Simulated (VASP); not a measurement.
# LuTlS2 in VASP: a series of runs, part 2 of 2

VASP 6.6.1.

### Step 4. Single point, PBEsol+D4 (strain xx of +0.005, then relaxed in part)

Contents of INCAR:

```
SYSTEM = LuTlS2
ALGO = Normal
EDIFF = 1E-7
ENCUT = 520
GGA = PS
ISIF = 2
ISMEAR = 0
IVDW = 13
LASPH = .True.
LCHARG = .False.
LREAL = .False.
LWAVE = .False.
NBANDS = 33
NELM = 100
PREC = Accurate
SIGMA = 0.01
```

Contents of KPOINTS:

```
k-points
0
Gamma
  6 6 6
  0 0 0
```

Contents of POSCAR:

```
LuTlS2
1.0
    1.9660905593      1.1294755360      7.5294254479
   -1.9660905593      1.1294755360      7.5294254479
    0.0000000000     -2.2589510719      7.5294254479
Lu Tl S
1 1 2
Direct
    1.0000000000      0.0000000000      0.0000000000
    0.5000000000      0.5000000000      0.5000000000
    0.7297582259      0.7297582259      0.7305725980
    0.2702417741      0.2702417741      0.2694274020
```

Potentials or basis: VASP PAW PBE potentials, release 64 (Lu, Tl_d, S).

The run is started by

```
$ cat potpaw_PBE.64/Lu/POTCAR potpaw_PBE.64/Tl_d/POTCAR potpaw_PBE.64/S/POTCAR > POTCAR
$ mpirun -np 1 vasp_std > vasp.out
```

OUTCAR:

```text
SYSTEM = LuTlS2
   EDIFF = 1E-7
   ENCUT = 520
   GGA = PS
   ISIF = 2
   ISMEAR = 0
   IVDW = 13
   LASPH = .True.
   LREAL = .False.
   NELM = 100
   PREC = Accurate

 ion  position               nearest neighbor table
   1  0.000  0.000  0.000-   3 2.68   4 2.68   3 2.68   3 2.68   4 2.68   4 2.68
   2  0.500  0.500  0.500-   4 3.25   3 3.25   4 3.25   4 3.25   3 3.25   3 3.25
   3  0.730  0.730  0.731-   1 2.68   1 2.68   1 2.68   2 3.25   2 3.25   2 3.25
   4  0.270  0.270  0.269-   1 2.68   1 2.68   1 2.68   2 3.25   2 3.25   2 3.25

  LATTYP: Found a base centered monoclinic cell.
 ALAT       =     6.7768532158
 B/A-ratio  =     0.5802370205
 C/A-ratio  =     1.1599759020
 COS(beta)  =    -0.2873622915

  Lattice vectors:

 A1 = (   1.9660905593,   3.3884266079,   0.0000000000)
 A2 = (  -1.9660905593,   3.3884266079,   0.0000000000)
 A3 = (   0.0000000000,  -2.2589510719,   7.5294254479)

Analysis of symmetry for initial positions (statically):
=====================================================================
 Subroutine PRICEL returns:
 Original cell was already a primitive cell.

 Routine SETGRP: Setting up the symmetry group for a
 base centered monoclinic supercell.

 Subroutine GETGRP returns: Found  4 space group operations
 (whereof  4 operations were pure point group operations)
 out of a pool of  4 trial point group operations.

The static configuration has the point symmetry C_2h.

Analysis of symmetry for dynamics (positions and initial velocities):
=====================================================================
 Subroutine PRICEL returns:
 Original cell was already a primitive cell.

 Routine SETGRP: Setting up the symmetry group for a
 base centered monoclinic supercell.

 Subroutine GETGRP returns: Found  4 space group operations
 (whereof  4 operations were pure point group operations)
 out of a pool of  4 trial point group operations.

[... 123 lines left out ...]
     AMIX     =   0.40;   BMIX     =  1.00
     AMIX_MAG =   1.60;   BMIX_MAG =  1.00
  volume/ion in A,a.u.               =      25.08       169.25
  Fermi-wavevector in a.u.,A,eV,Ry     =   1.297977  2.452821 22.922340  1.684744
  Thomas-Fermi vector in A             =   2.429335
   LORBIT       =      0    0 simple, 1 ext, 2 COOP (PROOUT), +10 PAW based schemes
   GGA     = PS    functional components
   LHFCALC =     F    Hartree Fock is set to
   AEXX    =    0.0000 exact exchange contribution
   IVDW    =    13    specifies the selected vdW correction
   LEPSILON=     F    determine dielectric tensor
   LRPA    =     F    only Hartree local field effects (RPA)
 non-spin polarized calculation
 Gauss-broadening in eV      SIGMA  =   0.01
  energy-cutoff  :      520.00
  volume of cell :      100.32
 maximum number of plane-waves:      2728
 NGX is ok and might be reduce to    60
   NGX = 29   NGY = 29   NGZ = 29

 number of electron      50.0000001 magnetization

 Free energy of the ion-electron system (eV)
  ---------------------------------------------------
  ext. energy  EPLUGINS =         0.00000000
  ---------------------------------------------------
  free energy    TOTEN  =       -22.12378304 eV

  energy without entropy =      -22.12378304  energy(sigma->0) =      -22.12378304

 E-fermi :   4.1222     XC(G=0):  -9.9862

 val. band max:        3.8856454289   @ k =   0.5000   0.5000   0.5000
 cond. band min:       4.8932896927   @ k =   0.5000   0.0000   0.5000
 fundamental gap:      1.0076442638
 Fermi energy:         4.1221990258

 k-point     1 :       0.0000    0.0000    0.0000
  band No.  band energies     occupation
      1     -51.8866      2.00000
      2     -22.6369      2.00000
      3     -22.5204      2.00000
      4     -22.5200      2.00000
      5      -9.0325      2.00000
      6      -7.9478      2.00000
[... 853 lines left out ...]
     32       9.6530      0.00000
     33      10.7034      0.00000

 [... further k-points ...]

------------------------ aborting loop because EDIFF is reached ----------------------------------------

  DFT-D4 for vdW energy calculation

  Edisp (eV):   -0.75152

  FORCE on cell =-STRESS in cart. coord.  units (eV):
  Direction    XX          YY          ZZ          XY          YZ          ZX
  --------------------------------------------------------------------------------------
  -------------------------------------------------------------------------------------
  Total      -0.53823    -0.31238    -0.42153     0.00000    -0.02963     0.00000
  in kB      -8.59579    -4.98882    -6.73197     0.00000    -0.47318     0.00000
  external pressure =       -6.77 kB  Pullay stress =        0.00 kB

 VOLUME and BASIS-vectors are now :
 -----------------------------------------------------------------------------
  energy-cutoff  :      520.00
  volume of cell :      100.32
      direct lattice vectors                 reciprocal lattice vectors
     1.966090559  1.129475536  7.529425448     0.254311785  0.147561113  0.044270753
    -1.966090559  1.129475536  7.529425448    -0.254311785  0.147561113  0.044270753
     0.000000000 -2.258951072  7.529425448     0.000000000 -0.295122225  0.044270753

 POSITION                                       TOTAL-FORCE (eV/Angst)
 -----------------------------------------------------------------------------------
      0.00000      0.00000      0.00000         0.000000     -0.000000      0.000000
      0.00000      0.00000     11.29414         0.000000     -0.000000      0.000000
      0.00000     -0.00184     16.49011         0.000000     -0.000455      0.030661
      0.00000      0.00184      6.09816         0.000000      0.000455     -0.030661
 -----------------------------------------------------------------------------------
    total drift:                                0.000000     -0.000000      0.000000

  FREE ENERGIE OF THE ION-ELECTRON SYSTEM (eV)
  ---------------------------------------------------
  free  energy   TOTEN  =       -22.8752997298 eV

  energy  without entropy=      -22.8752997298  energy(sigma->0) =      -22.87529973
```

OSZICAR:

```text
N       E                     dE             d eps       ncg     rms          rms(c)
DAV:   1     0.334324647506E+03    0.33432E+03   -0.21863E+04  6461   0.418E+03
DAV:   2     0.141089844225E+02   -0.32022E+03   -0.30291E+03  5376   0.586E+02
DAV:   3    -0.212659676262E+02   -0.35375E+02   -0.34542E+02  5280   0.115E+02
DAV:   4    -0.232685935027E+02   -0.20026E+01   -0.19915E+01  6645   0.270E+01
DAV:   5    -0.233534211417E+02   -0.84828E-01   -0.84722E-01  6975   0.445E+00    0.853E+00
DAV:   6    -0.222027930813E+02    0.11506E+01   -0.19885E+00  7999   0.375E+01    0.530E+00
DAV:   7    -0.221342831160E+02    0.68510E-01   -0.13831E+00  5887   0.561E+00    0.232E+00
DAV:   8    -0.221246199992E+02    0.96631E-02   -0.18656E-01  5839   0.380E+00    0.993E-01
DAV:   9    -0.221237227149E+02    0.89728E-03   -0.17563E-02  6376   0.127E+00    0.380E-01
DAV:  10    -0.221235844914E+02    0.13822E-03   -0.39830E-03  7483   0.592E-01    0.168E-01
DAV:  11    -0.221238587494E+02   -0.27426E-03   -0.12819E-03  6336   0.330E-01    0.782E-02
DAV:  12    -0.221237785096E+02    0.80240E-04   -0.20905E-04  6220   0.161E-01    0.141E-02
DAV:  13    -0.221237832373E+02   -0.47278E-05   -0.51172E-05  6416   0.493E-02    0.870E-03
DAV:  14    -0.221237830063E+02    0.23100E-06   -0.62717E-06  6292   0.261E-02    0.771E-03
DAV:  15    -0.221237830431E+02   -0.36791E-07   -0.59235E-07  5904   0.600E-03
   1 F= -.22875300E+02 E0= -.22875300E+02  d E =0.000000E+00
```

Run time: 16 min. Hardware: 1 thread of AMD EPYC 7R13 (Zen 3), shared host; peak memory 0.58 GiB.

What came out:

- Free energy: -22.8753 eV
- Pressure: -0.7 GPa
- Largest force: 0.031 eV/Å
- Band gap on the k mesh: 1.01 eV (least direct gap 2.34 eV)
- Dispersion energy per atom: -0.188 eV

Forces in eV/Å, atoms in the order of the input:
```
Lu   0.000  0.000  0.000
Tl   0.000  0.000  0.000
S    0.000  0.000  0.031
S    0.000  0.000 -0.031
```

Stress tensor (GPa, compression positive):
```
-0.86  0.00  0.00
 0.00 -0.50 -0.05
 0.00 -0.05 -0.67
```

Caveat: the cell differs from its parent crystal (strain xx of +0.005, then relaxed in part); the PAW data sets were made with another functional, which shifts forces and pressure a little; spin-orbit coupling is left out, which moves the levels of the heavy elements. A k mesh can miss the band edges.

### Step 5. Summary

| cell | gap on the mesh (eV) | pressure (GPa) | largest force (eV/Å) |
| --- | --- | --- | --- |
| a = 7.825 Å, angles 29.0°, 4 atoms, strain zz of -0.005, then relaxed in part | 0.99 | 0.9 | 0.03 |
| a = 7.900 Å, angles 28.8°, 4 atoms, strain hydro of +0.005, then relaxed in part | 1.03 | -2.3 | 0.03 |
| a = 7.863, b = 7.863, c = 7.861 Å, angles 28.9, 28.9, 29.0°, 4 atoms, strain xx of +0.005, then relaxed in part | 1.01 | -0.7 | 0.03 |

Alike in all rows: task single point; level PBEsol+D4; potentials or basis VASP PAW PBE potentials, release 64 (Lu, Tl_d, S); no spin polarisation; k mesh 6 × 6 × 6; cutoff (eV) 520; smearing gaussian 0.01 eV.

Caveats: the PAW data sets were made with another functional, which shifts forces and pressure a little; spin-orbit coupling is left out, which moves the levels of the heavy elements.

Total energies depend on the potentials used, so only differences within one code and one set of settings carry meaning.
